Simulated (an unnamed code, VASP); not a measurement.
# TaN: VASP beside the unnamed code

Aim: how closely do two programs agree when they are given the same cell, functional and k mesh? The cell is taken from a series of runs on this material, whose earlier steps may have relaxed, scaled, displaced or heated it; both programs get it as it stands.

Main program and level: unnamed code; plane waves, with VASP 6.6.1 beside it; PBEsol.

**1. The starting structure**

The structure is tetragonal, space group I4/mmm (No. 139). The conventional cell has a = 3.155 Å, b = 3.155 Å, c = 4.340 Å, α = 90.00°, β = 90.00°, γ = 90.00°. Nearest to N lie 6 Ta at 2.17 to 2.23 Å. Nearest to Ta lie 6 N at 2.17 to 2.23 Å. Farther neighbours and most contacts between anions are not listed.

As a file:

```xyz
2
Lattice="0.0000 2.2311 2.1699 2.2311 0.0000 2.1699 2.2311 2.2311 0.0000" Properties=species:S:1:pos:R:3 pbc="T T T"
N     0.0000    0.0000    0.0000
Ta    2.2311    2.2311    2.1699
```

**2. VASP: zone-centre phonons, PBEsol, pair 1**

Second derivatives magnify differences that forces hide, and they need a tight electronic threshold.

Lines of VASP's logs that name or quote its potential files are left out.

Contents of INCAR:

```
SYSTEM = TaN
PREC = Accurate
ENCUT = 600
EDIFF = 1E-08
NELM = 120
ISMEAR = 1
SIGMA = 0.2
LREAL = .FALSE.
ALGO = Normal
GGA = PS
NBANDS = 14
LASPH = .TRUE.
LORBIT = 11
LWAVE = .FALSE.
LCHARG = .FALSE.
ISIF = 2
IBRION = 8
GGA_COMPAT = .FALSE.
KPAR = 2
```

Contents of POSCAR:

```
TaN
1.0
    0.0000000000      2.2311415989      2.1699327145
    2.2311415989      0.0000000000      2.1699327145
    2.2311415989      2.2311415989      0.0000000000
N Ta
1 1
Direct
    0.0000000000      0.0000000000      0.0000000000
    0.5000000000      0.5000000000      0.5000000000
```

Contents of KPOINTS:

```
Automatic mesh
0
Gamma
16 16 16
0 0 0
```

PAW data sets: N and Ta_pv (PBE family, release 64).

On the command line:

```sh
$ mpirun -np 2 vasp_std
```

Numbers of over 12 decimals in the logs are rounded to 6 here.

Log:

```text
[banner, memory and clock lines left out]
running    2 mpi-ranks, on    1 nodes
 distrk:  each k-point on    1 cores,    2 groups
 distr:  one band on    1 cores,    1 groups

 POSCAR found type information on POSCAR N Ta
 POSCAR found :  2 types and       2 ions
|                                                                             |
|               ----> ADVICE to this user running VASP <----                  |
|                                                                             |
|     You enforced a specific xc type in the INCAR file but a different       |
|     [... a line on the potential file left out ...]
|     I HOPE YOU KNOW WHAT YOU ARE DOING!                                     |
|                                                                             |

 LDA part: xc-table for (Slater+PW92), standard interpolation
 POSCAR, INCAR and KPOINTS ok, starting setup
 FFT: planning ... GRIDC
 FFT: planning ... GRID_SOFT
 FFT: planning ... GRID
 WAVECAR not read
 entering main loop
       N       E                     dE             d eps       ncg     rms          rms(c)
DAV:   1     0.955062590608E+02    0.95506E+02   -0.97852E+03  9772   0.135E+03
DAV:   2    -0.225644139753E+02   -0.11807E+03   -0.11127E+03 11794   0.340E+02
DAV:   3    -0.259497346774E+02   -0.33853E+01   -0.33357E+01 11592   0.543E+01
DAV:   4    -0.259696842176E+02   -0.19950E-01   -0.19941E-01 11272   0.419E+00
DAV:   5    -0.259698106944E+02   -0.12648E-03   -0.12647E-03 11370   0.315E-01    0.236E+01
DAV:   6    -0.233136850781E+02    0.26561E+01   -0.58680E+00 11570   0.275E+01    0.981E+00
DAV:   7    -0.232170747228E+02    0.96610E-01   -0.39412E-01 11854   0.608E+00    0.679E+00
DAV:   8    -0.231814266582E+02    0.35648E-01   -0.15157E-01 11596   0.358E+00    0.145E+00
DAV:   9    -0.231766030233E+02    0.48236E-02   -0.14907E-02 10888   0.108E+00    0.381E-01
DAV:  10    -0.231764458660E+02    0.15716E-03   -0.53154E-04 13264   0.281E-01    0.118E-01
DAV:  11    -0.231764121524E+02    0.33714E-04   -0.62532E-05 11110   0.809E-02    0.182E-02
DAV:  12    -0.231764121178E+02    0.34656E-07   -0.32225E-06 12796   0.185E-02    0.156E-03
DAV:  13    -0.231764120207E+02    0.97041E-07   -0.11228E-07 10590   0.297E-03    0.515E-04
DAV:  14    -0.231764119978E+02    0.22900E-07   -0.35721E-09  8108   0.776E-04    0.297E-04
DAV:  15    -0.231764119927E+02    0.50977E-08   -0.68754E-10  5504   0.367E-04
   1 F= -.23176412E+02 E0= -.23176377E+02  d E =-.104983E-03
 Linear response reoptimize wavefunctions to high precision
DAV:   1    -0.231764119917E+02    0.97907E-09   -0.49619E-11  7202   0.847E-05
DAV:   2    -0.231764119917E+02    0.12733E-10   -0.78213E-12  5390   0.289E-05
 Linear response DOF=           4
 Linear response progress:
  Degree of freedom:   1/  4
       N       E                     dE             d eps       ncg     rms          rms(c)
RMM:   1    -0.233468856265E+00   -0.23347E+00    0.15248E-01 38163   0.292E+00
RMM:   2    -0.229751629428E+00    0.37172E-02   -0.38045E-03 29473   0.494E-01    0.138E-01
RMM:   3    -0.230589444600E+00   -0.83782E-03   -0.77422E-04 26803   0.170E-01    0.711E-02
RMM:   4    -0.231823483847E+00   -0.12340E-02   -0.38656E-04 27325   0.119E-01    0.216E-02
RMM:   5    -0.231903140629E+00   -0.79657E-04   -0.18761E-05 30936   0.338E-02    0.232E-03
RMM:   6    -0.231895834127E+00    0.73065E-05   -0.18848E-06 30942   0.705E-03    0.932E-04
RMM:   7    -0.231887739506E+00    0.80946E-05   -0.12932E-07 31210   0.199E-03    0.388E-04
RMM:   8    -0.231888671383E+00   -0.93188E-06   -0.41304E-08 33055   0.681E-04    0.146E-04
RMM:   9    -0.231887950744E+00    0.72064E-06    0.89812E-09 33832   0.239E-04    0.252E-05
RMM:  10    -0.231887674066E+00    0.27668E-06   -0.56234E-09 34413   0.839E-05    0.152E-05
RMM:  11    -0.231887656804E+00    0.17263E-07   -0.20825E-09 35110   0.287E-05    0.829E-06
RMM:  12    -0.231887701825E+00   -0.45021E-07    0.52413E-09 30867   0.156E-05    0.172E-06
RMM:  13    -0.231887704305E+00   -0.24802E-08    0.79382E-09 30221   0.690E-06    0.114E-06
 first order change of Fermi-energy   0.28794E-03
 force on displaced ion       1 direction 1 :  -5.168   0.000   0.000
 Linear response progress:
  Degree of freedom:   2/  4
       N       E                     dE             d eps       ncg     rms          rms(c)
RMM:   1    -0.236154693611E+00   -0.23615E+00    0.15290E-01 21259   0.299E+00
RMM:   2    -0.232047133865E+00    0.41076E-02   -0.41743E-03 16501   0.518E-01    0.153E-01
RMM:   3    -0.232924954266E+00   -0.87782E-03   -0.85571E-04 14886   0.181E-01    0.796E-02
RMM:   4    -0.234255015229E+00   -0.13301E-02   -0.42343E-04 15131   0.125E-01    0.240E-02
RMM:   5    -0.234367885292E+00   -0.11287E-03   -0.20986E-05 17187   0.365E-02    0.266E-03
RMM:   6    -0.234367462551E+00    0.42274E-06   -0.20438E-06 17230   0.798E-03    0.110E-03
RMM:   7    -0.234357373651E+00    0.10089E-04   -0.19506E-07 17118   0.241E-03    0.410E-04
RMM:   8    -0.234358869027E+00   -0.14954E-05   -0.33179E-08 18188   0.813E-04    0.127E-04
RMM:   9    -0.234357889075E+00    0.97995E-06   -0.28651E-09 18208   0.277E-04    0.292E-05
RMM:  10    -0.234357705344E+00    0.18373E-06   -0.97573E-09 19711   0.883E-05    0.170E-05
RMM:  11    -0.234357677059E+00    0.28285E-07   -0.15730E-09 19266   0.251E-05    0.885E-06
RMM:  12    -0.234357716122E+00   -0.39063E-07   -0.48696E-09 17778   0.112E-05    0.148E-06
RMM:  13    -0.234357717705E+00   -0.15831E-08    0.19852E-10 13465   0.573E-06    0.854E-07
 first order change of Fermi-energy   0.76338E-04
 force on displaced ion       1 direction 3 :   0.000   0.000  -9.117
 Linear response progress:
  Degree of freedom:   3/  4
       N       E                     dE             d eps       ncg     rms          rms(c)
RMM:   1    -0.138248523732E+00   -0.13825E+00    0.11552E+01 18252   0.245E+01
RMM:   2    -0.166529150397E+00   -0.28281E-01   -0.27085E-02 27436   0.150E+00    0.104E-01
RMM:   3    -0.165840261405E+00    0.68889E-03   -0.19744E-03 32033   0.278E-01    0.481E-02
RMM:   4    -0.165374406685E+00    0.46585E-03   -0.16523E-04 34562   0.858E-02    0.188E-02
RMM:   5    -0.165163056677E+00    0.21135E-03   -0.15599E-05 34421   0.236E-02    0.417E-03
RMM:   6    -0.165158699791E+00    0.43569E-05   -0.26330E-06 33082   0.811E-03    0.791E-04
RMM:   7    -0.165156682159E+00    0.20176E-05   -0.31071E-06 35512   0.236E-03    0.353E-04
RMM:   8    -0.165158360951E+00   -0.16788E-05   -0.27439E-06 35461   0.798E-04    0.747E-05
RMM:   9    -0.165159005452E+00   -0.64450E-06   -0.16537E-06 36035   0.309E-04    0.411E-05
RMM:  10    -0.165159542270E+00   -0.53682E-06   -0.91893E-07 32565   0.177E-04    0.661E-06
RMM:  11    -0.165159562630E+00   -0.20360E-07   -0.47740E-07 37952   0.758E-05    0.625E-06
RMM:  12    -0.165159531227E+00    0.31403E-07   -0.25043E-07 33748   0.420E-05    0.121E-06
RMM:  13    -0.165159538366E+00   -0.71393E-08   -0.13764E-07 33237   0.216E-05    0.628E-07
RMM:  14    -0.165159544382E+00   -0.60161E-08   -0.70762E-08 25159   0.127E-05    0.385E-07
 first order change of Fermi-energy  -0.12683E-03
 force on displaced ion       2 direction 1 :  -5.168   0.000   0.000
 Linear response progress:
  Degree of freedom:   4/  4
       N       E                     dE             d eps       ncg     rms          rms(c)
RMM:   1    -0.136962233034E+00   -0.13696E+00    0.11593E+01 10349   0.247E+01
RMM:   2    -0.165721035864E+00   -0.28759E-01   -0.26653E-02 15275   0.150E+00    0.121E-01
RMM:   3    -0.164865413284E+00    0.85562E-03   -0.19189E-03 17691   0.288E-01    0.552E-02
RMM:   4    -0.164289712614E+00    0.57570E-03   -0.19079E-04 18770   0.100E-01    0.189E-02
RMM:   5    -0.164085246241E+00    0.20447E-03   -0.16270E-05 19150   0.257E-02    0.553E-03
RMM:   6    -0.164058732794E+00    0.26513E-04   -0.27185E-06 18484   0.874E-03    0.936E-04
RMM:   7    -0.164053225487E+00    0.55073E-05    0.81003E-07 19379   0.252E-03    0.339E-04
RMM:   8    -0.164055282085E+00   -0.20566E-05   -0.85049E-07 20222   0.888E-04    0.799E-05
RMM:   9    -0.164056104944E+00   -0.82286E-06   -0.23358E-07 19427   0.346E-04    0.428E-05
RMM:  10    -0.164056733343E+00   -0.62840E-06   -0.10484E-07 18016   0.221E-04    0.648E-06
RMM:  11    -0.164056724780E+00    0.85626E-08   -0.72910E-08 20656   0.103E-04    0.995E-06
 first order change of Fermi-energy   0.43570E-04
 force on displaced ion       2 direction 3 :   0.000   0.000  -9.115
 Linear response finished
```

Parts of OUTCAR (step 2):

```text
ion  position               nearest neighbor table
   1  0.000  0.000  0.000-   2 2.17   2 2.17   2 2.23   2 2.23   2 2.23   2 2.23
   2  0.500  0.500  0.500-   1 2.17   1 2.17   1 2.23   1 2.23   1 2.23   1 2.23

  LATTYP: Found a body centered tetragonal cell.
 ALAT       =     3.1553107087
 C/A-ratio  =     1.3754161886

 Subroutine GETGRP returns: Found 16 space group operations
 (whereof 16 operations were pure point group operations)

The static configuration has the point symmetry D_4h.

 Found    349 irreducible k-points:

   k-points           NKPTS =    349   k-points in BZ     NKDIM =    349   number of bands    NBANDS=     14

   dimension x,y,z NGX =    28 NGY =   28 NGZ =   28
   dimension x,y,z NGXF=    56 NGYF=   56 NGZF=   56

   ENCUT  =  600.0 eV  44.10 Ry    6.64 a.u.   6.22  6.22  6.30*2*pi/ulx,y,z

   NELECT =      16.0000    total number of electrons

 k-points in reciprocal lattice and weights: Automatic mesh
   0.00000000  0.00000000  0.00000000       0.000
   0.06250000 -0.00000000  0.00000000       0.002
   0.12500000 -0.00000000  0.00000000       0.002
   0.18750000  0.00000000  0.00000000       0.002
   0.25000000 -0.00000000  0.00000000       0.002
   0.31250000 -0.00000000  0.00000000       0.002
   0.37500000  0.00000000  0.00000000       0.002
   0.43750000 -0.00000000  0.00000000       0.002
   0.50000000 -0.00000000  0.00000000       0.001
[...]
-0.31250000  0.18750000  0.50000000       0.001
  -0.25000000  0.25000000  0.50000000       0.000

 average (electrostatic) potential at core
       1 -61.5019       2 -34.8192

  Total       -1.8913558     -1.8913558      0.1496622      0.0000000      0.0000000     -0.0000000
  in kB     -140.2662828   -140.2662828     11.0992128      0.0000000      0.0000000     -0.0000000
  external PRESSURE =     -89.8111176 kB  Pullay stress =       0.0000000 kB

  energy-cutoff  :      600.00
  volume of cell :       21.60
      direct lattice vectors                 reciprocal lattice vectors
     0.000000000  2.231141599  2.169932714    -0.224100523  0.224100523  0.230421891
     2.231141599  0.000000000  2.169932714     0.224100523 -0.224100523  0.230421891
     2.231141599  2.231141599  0.000000000     0.224100523  0.224100523 -0.230421891

 POSITION                                       TOTAL-FORCE (eV/Angst)
 -----------------------------------------------------------------------------------
      0.00000      0.00000      0.00000        -0.000000      0.000000      0.000000
      2.23114      2.23114      2.16993         0.000000     -0.000000     -0.000000
 -----------------------------------------------------------------------------------
    total drift:                                0.000000      0.000000      0.000000

 Eigenvectors and eigenvalues of the dynamical matrix
 ----------------------------------------------------

   1 f  =   13.094004 THz    82.272056 2PiTHz  436.768972 cm-1    54.152426 meV
             X         Y         Z           dx          dy          dz
      0.000000  0.000000  0.000000    -0.000000    0.000000   -0.963428
      2.231142  2.231142  2.169933     0.000000   -0.000000    0.267967

   2 f  =    9.858797 THz    61.944651 2PiTHz  328.854083 cm-1    40.772691 meV
             X         Y         Z           dx          dy          dz
      0.000000  0.000000  0.000000    -0.000000    0.963422    0.000000
      2.231142  2.231142  2.169933     0.000000   -0.267990   -0.000000

   3 f  =    9.858797 THz    61.944651 2PiTHz  328.854083 cm-1    40.772691 meV
             X         Y         Z           dx          dy          dz
      0.000000  0.000000  0.000000     0.963422    0.000000    0.000000
      2.231142  2.231142  2.169933    -0.267990   -0.000000    0.000000

   4 f/i=    0.000002 THz     0.000009 2PiTHz    0.000050 cm-1     0.000006 meV
             X         Y         Z           dx          dy          dz
      0.000000  0.000000  0.000000     0.070500    0.258551    0.000000
      2.231142  2.231142  2.169933     0.253446    0.929487    0.000000

   5 f/i=    0.000002 THz     0.000009 2PiTHz    0.000050 cm-1     0.000006 meV
             X         Y         Z           dx          dy          dz
      0.000000  0.000000  0.000000     0.258551   -0.070500   -0.000000
      2.231142  2.231142  2.169933     0.929487   -0.253446   -0.000000

   6 f/i=    0.000321 THz     0.002018 2PiTHz    0.010714 cm-1     0.001328 meV
             X         Y         Z           dx          dy          dz
      0.000000  0.000000  0.000000     0.000000   -0.000000    0.267967
      2.231142  2.231142  2.169933     0.000000   -0.000000    0.963428

 ELASTIC MODULI CONTR FROM IONIC RELAXATION (kBar)
 Direction    XX          YY          ZZ          XY          YZ          ZX
 --------------------------------------------------------------------------------
 XX           0.0000      0.0000      0.0000      0.0000      0.0000      0.0000
 YY           0.0000      0.0000      0.0000      0.0000      0.0000      0.0000
 ZZ           0.0000      0.0000      0.0000      0.0000      0.0000      0.0000
 XY           0.0000      0.0000      0.0000      0.0000      0.0000      0.0000
 YZ           0.0000      0.0000      0.0000      0.0000      0.0000      0.0000
 ZX           0.0000      0.0000      0.0000      0.0000      0.0000      0.0000
 --------------------------------------------------------------------------------
```

(Continued in part 2 of 2.)

[Lines on the potential files, build, host, timing and source positions are cut from VASP's logs without a mark.]

[Logs are printed without paths, hosts, clocks, repeated set-up lines and the standing remarks that a program may print on its own settings, such as how far it seeks lower states.]

[Hosts, paths, dates, database ids (printed as entryN), source tags and the programs' standing remarks are cut or masked in the printed files.]

[VASP runs that did not converge can be left out without a line of their own.]
